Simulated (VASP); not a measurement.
# LuAgO2 (R-3m) in VASP: notebook

Runs on LuAgO2. Level: PBEsol. Tasks: single point.

Program: VASP 6.6.1. These are calculated values, not measurements. Logs are shortened: lines on timing, memory, paths and dates and some standing lists are left out, and cuts for length are marked.

### Step 1. The cell of the first run

Symmetry: R-3m, No. 166, trigonal system. Conventional cell: a = 3.286 Å, b = 3.286 Å, c = 18.318 Å, α = 90.00°, β = 90.00°, γ = 120.00°. Lu (site symmetry -3m) has 6 O at 2.17 Å within 2.9 Å. Ag (site symmetry -3m) has 2 O at 2.00 Å within 2.7 Å. O (site symmetry 3m) has 1 Ag at 2.00 Å and 3 Lu at 2.17 Å within 2.7 Å.

### Step 2. Single point, PBEsol

File INCAR:

```
PREC     = Accurate       # precision mode
ENCUT    = 520            # plane-wave cutoff, eV
EDIFF    = 1E-6           # SCF threshold, eV
ISMEAR   = 0              # smearing method
SIGMA    = 0.01           # smearing width, eV
LREAL    = F              # projectors in reciprocal space
LASPH    = T              # aspherical terms in the spheres
NELM     = 60             # most SCF steps
ALGO     = Normal         # electronic algorithm
ISIF     = 2              # what is computed and relaxed
LWAVE    = F              # write WAVECAR
LCHARG   = F              # write CHGCAR
GGA      = PS             # functional
NBANDS   = 32             # bands
```

File KPOINTS:

```
Automatic mesh
0
Gamma
  8 8 8
```

File POSCAR:

```
LuAgO2
1.0
    1.6427992351      0.9484705806      6.1060759462
   -1.6427992351      0.9484705806      6.1060759462
    0.0000000000     -1.8969411612      6.1060759462
Lu Ag O
1 1 2
Direct
    0.5000000000      0.5000000000      0.5000000000
    0.0000000000      0.0000000000      0.0000000000
    0.8906250557      0.8906250557      0.8906250557
    0.1093749443      0.1093749443      0.1093749443
```

Potentials or basis: VASP PAW PBE potentials, release 64 (Lu, Ag, O).

Launch:

```bash
> cat potpaw_PBE.64/Lu/POTCAR potpaw_PBE.64/Ag/POTCAR potpaw_PBE.64/O/POTCAR > POTCAR
> mpirun -np 1 vasp_std > vasp.out
```

OUTCAR:

```text
PREC = Accurate
   ENCUT = 520
   EDIFF = 1E-6
   ISMEAR = 0
   LREAL = F
   LASPH = T
   NELM = 60
   ISIF = 2
   GGA = PS

 ion  position               nearest neighbor table
   1  0.500  0.500  0.500-   4 2.17   3 2.17   4 2.17   4 2.17   3 2.17   3 2.17   2 3.59   2 3.59
                             2 3.59   2 3.59   2 3.59   2 3.59
   2  0.000  0.000  0.000-   3 2.00   4 2.00   1 3.59   1 3.59   1 3.59   1 3.59   1 3.59   1 3.59

   3  0.891  0.891  0.891-   2 2.00   1 2.17   1 2.17   1 2.17
   4  0.109  0.109  0.109-   2 2.00   1 2.17   1 2.17   1 2.17

  LATTYP: Found a trigonal (rhomboedric) cell.
 ALAT       =     6.3939462955
 COS(alpha) =     0.8679735301

  Lattice vectors:

 A1 = (   1.6427992351,   0.9484705806,   6.1060759462)
 A2 = (  -1.6427992351,   0.9484705806,   6.1060759462)
 A3 = (   0.0000000000,  -1.8969411612,   6.1060759462)

Analysis of symmetry for initial positions (statically):
=====================================================================
 Subroutine PRICEL returns:
 Original cell was already a primitive cell.

 Routine SETGRP: Setting up the symmetry group for a
 trigonal (rhombohedral) supercell.

 Subroutine GETGRP returns: Found 12 space group operations
 (whereof 12 operations were pure point group operations)
 out of a pool of 12 trial point group operations.

The static configuration has the point symmetry D_3d.

Analysis of symmetry for dynamics (positions and initial velocities):
=====================================================================
 Subroutine PRICEL returns:
 Original cell was already a primitive cell.

 Routine SETGRP: Setting up the symmetry group for a
 trigonal (rhombohedral) supercell.

 Subroutine GETGRP returns: Found 12 space group operations
 (whereof 12 operations were pure point group operations)
 out of a pool of 12 trial point group operations.

The dynamic configuration has the point symmetry D_3d.

 Subroutine INISYM returns: Found 12 space group operations
 (whereof 12 operations are pure point group operations),
 and found     1 'primitive' translations

----------------------------------------------------------------------------------------

                                     Primitive cell

  volume of cell :      57.0850

  direct lattice vectors                    reciprocal lattice vectors
     1.642799235  0.948470581  6.106075946     0.304358554  0.175721493  0.054590434
    -1.642799235  0.948470581  6.106075946    -0.304358554  0.175721493  0.054590434
     0.000000000 -1.896941161  6.106075946     0.000000000 -0.351442986  0.054590434

  length of vectors
     6.393946296  6.393946296  6.393946296     0.355657543  0.355657543  0.355657543

  position of ions in fractional coordinates (direct lattice)
     0.500000000  0.500000000  0.500000000
     0.000000000  0.000000000  0.000000000
     0.890625056  0.890625056  0.890625056
     0.109374944  0.109374944  0.109374944

  ion indices of the primitive-cell ions
   primitive index   ion index
                 1           1
                 2           2
                 3           3
                 4           4

----------------------------------------------------------------------------------------

 KPOINTS: Automatic mesh

Automatic generation of k-mesh.
 Grid dimensions read from file:
 generate k-points for:    8    8    8

 Generating k-lattice:

  Cartesian coordinates                     Fractional coordinates (reciprocal lattice)
     0.038044819  0.021965187  0.006823804     0.125000000  0.000000000 -0.000000000
    -0.038044819  0.021965187  0.006823804     0.000000000  0.125000000 -0.000000000
     0.000000000 -0.043930373  0.006823804    -0.000000000 -0.000000000  0.125000000

  Length of vectors
     0.044457193  0.044457193  0.044457193

  Shift w.r.t. Gamma in fractional coordinates (k-lattice)
     0.000000000  0.000000000  0.000000000

 Subroutine IBZKPT returns following result:
 ===========================================

 Found     65 irreducible k-points:

 Following reciprocal coordinates:
            Coordinates               Weight
  0.000000  0.000000  0.000000      1.000000
  0.125000  0.000000  0.000000      6.000000
  0.250000  0.000000  0.000000      6.000000
  0.375000  0.000000  0.000000      6.000000
  0.500000  0.000000  0.000000      3.000000
  0.125000  0.125000  0.000000      6.000000
[... 16 lines left out ...]
  0.250000  0.125000  0.125000      6.000000
  0.375000  0.125000  0.125000      6.000000
 [... further k-points ...]
   k-points           NKPTS =     65   k-points in BZ     NKDIM =     65   number of bands    NBANDS=     32
   number of dos      NEDOS =    301   number of ions     NIONS =      4
   total plane-waves  NPLWV = 110592
   dimension x,y,z NGX =    48 NGY =   48 NGZ =   48
   dimension x,y,z NGXF=    96 NGYF=   96 NGZF=   96
   ions per type =               1   1   2
   NGX,Y,Z   is equivalent  to a cutoff of  12.48, 12.48, 12.48 a.u.
   NGXF,Y,Z  is equivalent  to a cutoff of  24.96, 24.96, 24.96 a.u.
 SYSTEM =  unknown system
   PREC   = accura    normal or accurate (medium, high low for compatibility)
   ISTART =      0    job   : 0-new  1-cont  2-samecut
   ICHARG =      2    charge: 1-file 2-atom 10-const
   ISPIN  =      1    spin polarized calculation?
   LNONCOLLINEAR =      F non collinear calculations
   LSORBIT =      F    spin-orbit coupling
   LASPH  =      T    aspherical Exc in radial PAW
   ENCUT  =  520.0 eV  38.22 Ry    6.18 a.u.  11.89 11.89 11.89*2*pi/ulx,y,z
   NELM   =     60;   NELMIN=  2; NELMDL= -5     # of ELM steps
   EDIFF  = 0.1E-05   stopping-criterion for ELM
   LREAL  =      F    real-space projection
   EDIFFG = 0.1E-04   stopping-criterion for IOM
   NSW    =      0    number of steps for IOM
   IBRION =     -1    ionic relax: 0-MD 1-quasi-New 2-CG
   NFREE  =      0    steps in history (QN), initial steepest desc. (CG)
   ISIF   =      2    stress and relaxation
   ISYM   =      2    0-nonsym 1-usesym 2-fastsym
   POTIM  = 0.5000    time-step for ionic-motion
   TEBEG  =    0.0;   TEEND  =   0.0 temperature during run
   PSTRESS=    0.0 pullay stress
   NELECT =      48.0000    total number of electrons
   NUPDOWN=      -1.0000    fix difference up-down
   EMIN   =  10.00;   EMAX   =-10.00  energy-range for DOS
   EFERMI =   0.00;   METHOD = LEGACY
   ISMEAR =     0;   SIGMA  =   0.01  broadening in eV -4-tet -1-fermi 0-gaus
   EFERMI_NEDOS =   21; number of points for ismear=-14 and -15
   IALGO  =     38    algorithm
   IMIX   =      4    mixing-type and parameters
     AMIX     =   0.40;   BMIX     =  1.00
     AMIX_MAG =   1.60;   BMIX_MAG =  1.00
  volume/ion in A,a.u.               =      14.27        96.31
  Fermi-wavevector in a.u.,A,eV,Ry     =   1.545188  2.919982 32.485348  2.387606
  Thomas-Fermi vector in A             =   2.650602
   LORBIT       =      0    0 simple, 1 ext, 2 COOP (PROOUT), +10 PAW based schemes
   GGA     = PS    functional components
   LHFCALC =     F    Hartree Fock is set to
   AEXX    =    0.0000 exact exchange contribution
   IVDW    =     0    specifies the selected vdW correction
   LEPSILON=     F    determine dielectric tensor
   LRPA    =     F    only Hartree local field effects (RPA)
 non-spin polarized calculation
 Gauss-broadening in eV      SIGMA  =   0.01
  energy-cutoff  :      520.00
  volume of cell :       57.08
 maximum number of plane-waves:      1560
   NGX = 23   NGY = 23   NGZ = 23

 number of electron      48.0000001 magnetization

 Free energy of the ion-electron system (eV)
  ---------------------------------------------------
  ext. energy  EPLUGINS =         0.00000000
  ---------------------------------------------------
  free energy    TOTEN  =       -27.60735668 eV

  energy without entropy =      -27.60735668  energy(sigma->0) =      -27.60735668

 E-fermi :   3.3428     XC(G=0): -11.5751

 val. band max:        3.1798315227   @ k =   0.5000   0.0000   0.0000
 cond. band min:       5.4253028323   @ k =   0.0000   0.0000   0.0000
 fundamental gap:      2.2454713096
 Fermi energy:         3.3428484170

 k-point     1 :       0.0000    0.0000    0.0000
  band No.  band energies     occupation
      1     -50.5067      2.00000
      2     -21.7498      2.00000
      3     -21.0467      2.00000
      4     -21.0467      2.00000
      5     -14.9766      2.00000
      6     -13.3092      2.00000
[... 24 lines left out ...]
     31      13.9372      0.00000
     32      13.9372      0.00000

 k-point     2 :       0.1250    0.0000    0.0000
  band No.  band energies     occupation
      1     -50.4993      2.00000
      2     -21.7006      2.00000
      3     -21.2550      2.00000
      4     -21.0766      2.00000
      5     -14.7255      2.00000
      6     -13.4393      2.00000
[... 24 lines left out ...]
     31      13.9965      0.00000
     32      14.1086      0.00000

 k-point     3 :       0.2500    0.0000    0.0000
  band No.  band energies     occupation
      1     -50.4814      2.00000
      2     -21.7257      2.00000
      3     -21.5522      2.00000
      4     -21.1479      2.00000
      5     -14.2330      2.00000
      6     -13.6906      2.00000
[... 24 lines left out ...]
     31      14.2003      0.00000
     32      14.3458      0.00000

 k-point     4 :       0.3750    0.0000    0.0000
  band No.  band energies     occupation
      1     -50.4635      2.00000
      2     -22.1074      2.00000
      3     -21.4272      2.00000
      4     -21.2179      2.00000
      5     -14.2306      2.00000
      6     -13.5026      2.00000
[... 654 lines left out ...]
     31      13.8985      0.00000
     32      13.8985      0.00000

 k-point    23 :       0.2500    0.1250    0.1250
  band No.  band energies     occupation
      1     -50.4993      2.00000
      2     -21.7022      2.00000
      3     -21.2547      2.00000
      4     -21.0767      2.00000
      5     -14.6829      2.00000
      6     -13.4932      2.00000
[... 24 lines left out ...]
     31      13.9290      0.00000
     32      14.0923      0.00000

 k-point    24 :       0.3750    0.1250    0.1250
  band No.  band energies     occupation
      1     -50.4814      2.00000
      2     -21.7261      2.00000
      3     -21.5526      2.00000
      4     -21.1479      2.00000
      5     -14.1534      2.00000
      6     -13.7783      2.00000
[... 24 lines left out ...]
     31      14.0975      0.00000
     32      14.2664      0.00000

 [... further k-points ...]

------------------------ aborting loop because EDIFF is reached ----------------------------------------

  FORCE on cell =-STRESS in cart. coord.  units (eV):
  Direction    XX          YY          ZZ          XY          YZ          ZX
  --------------------------------------------------------------------------------------
  -------------------------------------------------------------------------------------
  Total        3.8463991      3.8463991      3.6766132      0.0000000     -0.0000000      0.0000000
  in kB      107.9550880    107.9550880    103.1897874      0.0000000     -0.0000000      0.0000000
  external PRESSURE =     106.3666544 kB  Pullay stress =       0.0000000 kB

 VOLUME and BASIS-vectors are now :
 -----------------------------------------------------------------------------
  energy-cutoff  :      520.00
  volume of cell :       57.08
      direct lattice vectors                 reciprocal lattice vectors
     1.642799235  0.948470581  6.106075946     0.304358554  0.175721493  0.054590434
    -1.642799235  0.948470581  6.106075946    -0.304358554  0.175721493  0.054590434
     0.000000000 -1.896941161  6.106075946     0.000000000 -0.351442986  0.054590434

 POSITION                                       TOTAL-FORCE (eV/Angst)
 -----------------------------------------------------------------------------------
      0.00000      0.00000      9.15911         0.000000     -0.000000      0.000000
      0.00000      0.00000      0.00000        -0.000000     -0.000000      0.000000
      0.00000      0.00000     16.31467        -0.000000     -0.000000      0.108909
      0.00000      0.00000      2.00356        -0.000000      0.000000     -0.108909
 -----------------------------------------------------------------------------------
    total drift:                               -0.000000      0.000000      0.000000

  FREE ENERGIE OF THE ION-ELECTRON SYSTEM (eV)
  ---------------------------------------------------
  free  energy   TOTEN  =       -27.6073566753 eV

  energy  without entropy=      -27.6073566753  energy(sigma->0) =      -27.60735668
```

Run time: 2.5 min. Hardware: 1 thread of Intel Xeon 6975P-C (Granite Rapids), shared host; peak memory 0.41 GiB.

What came out:

```
Free energy            : -27.6074 eV
Pressure               : 10.6 GPa
Largest force          : 0.109 eV/Å
Band gap on the k mesh : 2.25 eV (least direct gap 2.80 eV)
```

Forces in eV/Å, atoms in the order of the input:
```
Lu   0.000  0.000  0.000
Ag   0.000  0.000  0.000
O    0.000  0.000  0.109
O    0.000  0.000 -0.109
```

Caveat: the cell stands under pressure; the PAW data sets were made with another functional, which shifts forces and pressure a little; spin-orbit coupling is left out, which moves the levels of the heavy elements. A k mesh can miss the band edges.

### Step 3. Single point, PBEsol

This run uses another cell than the first one, of 14.56 Å³/atom.

File INCAR:

```
  ALGO = Normal
  EDIFF = 1E-6
  ENCUT = 520
  GGA = PS
  ISIF = 2
  ISMEAR = 0
  LASPH = T
  LCHARG = F
  LREAL = F
  LWAVE = F
  NBANDS = 32
  NELM = 60
  PREC = Accurate
  SIGMA = 0.01
```

File KPOINTS:

```
k-points
0
Gamma
  8 8 8
```

File POSCAR:

```
LuAgO2
1.0
    1.6572819254      0.9568321657      6.1198250312
   -1.6572819254      0.9568321657      6.1198250312
    0.0000000000     -1.9136643315      6.1198250312
Lu Ag O
1 1 2
Direct
    0.5000000000      0.5000000000      0.5000000000
    0.0000000000      0.0000000000      0.0000000000
    0.8902989942      0.8902989942      0.8902989942
    0.1097010058      0.1097010058      0.1097010058
```

Potentials or basis: VASP PAW PBE potentials, release 64 (Lu, Ag, O).

Launch:

```bash
> cat potpaw_PBE.64/Lu/POTCAR potpaw_PBE.64/Ag/POTCAR potpaw_PBE.64/O/POTCAR > POTCAR
> mpirun -np 1 vasp_std > vasp.out
```

Run time: 2.5 min. Hardware: 1 thread of Intel Xeon 6975P-C (Granite Rapids), shared host; peak memory 0.41 GiB.

It converged, with:

```
Free energy            : -27.6732 eV
Pressure               : 7.6 GPa
Largest force          : 0.102 eV/Å
Band gap on the k mesh : 2.23 eV (least direct gap 2.85 eV)
```

Forces on the atoms (eV/Å):
```
Lu   0.000  0.000  0.000
Ag   0.000  0.000  0.000
O    0.000  0.000  0.102
O    0.000  0.000 -0.102
```

Stress tensor (GPa, compression positive):
```
7.78 0.00 0.00
0.00 7.78 0.00
0.00 0.00 7.33
```

Levels at points of the mesh, in eV from the valence-band top:
| k point | band 21 | band 22 | band 23 | band 24 | band 25 | band 26 | band 27 | band 28 |
| --- | --- | --- | --- | --- | --- | --- | --- | --- |
| (0.00, 0.00, 0.00) | -1.93 | -1.33 | -0.82 | -0.82 | 2.23 | 6.06 | 6.06 | 6.38 |
| (0.50, 0.00, 0.00) | -2.11 | -0.92 | -0.65 | 0.00 | 2.85 | 4.82 | 6.18 | 7.70 |
| (0.50, 0.50, 0.00) | -1.60 | -1.47 | -1.32 | -0.37 | 3.43 | 4.79 | 6.09 | 6.88 |
| (0.50, 0.50, 0.50) | -2.10 | -1.80 | -0.22 | -0.22 | 3.90 | 4.01 | 5.99 | 5.99 |

Caveat: the cell stands under pressure; the PAW data sets were made with another functional, which shifts forces and pressure a little; spin-orbit coupling is left out, which moves the levels of the heavy elements.
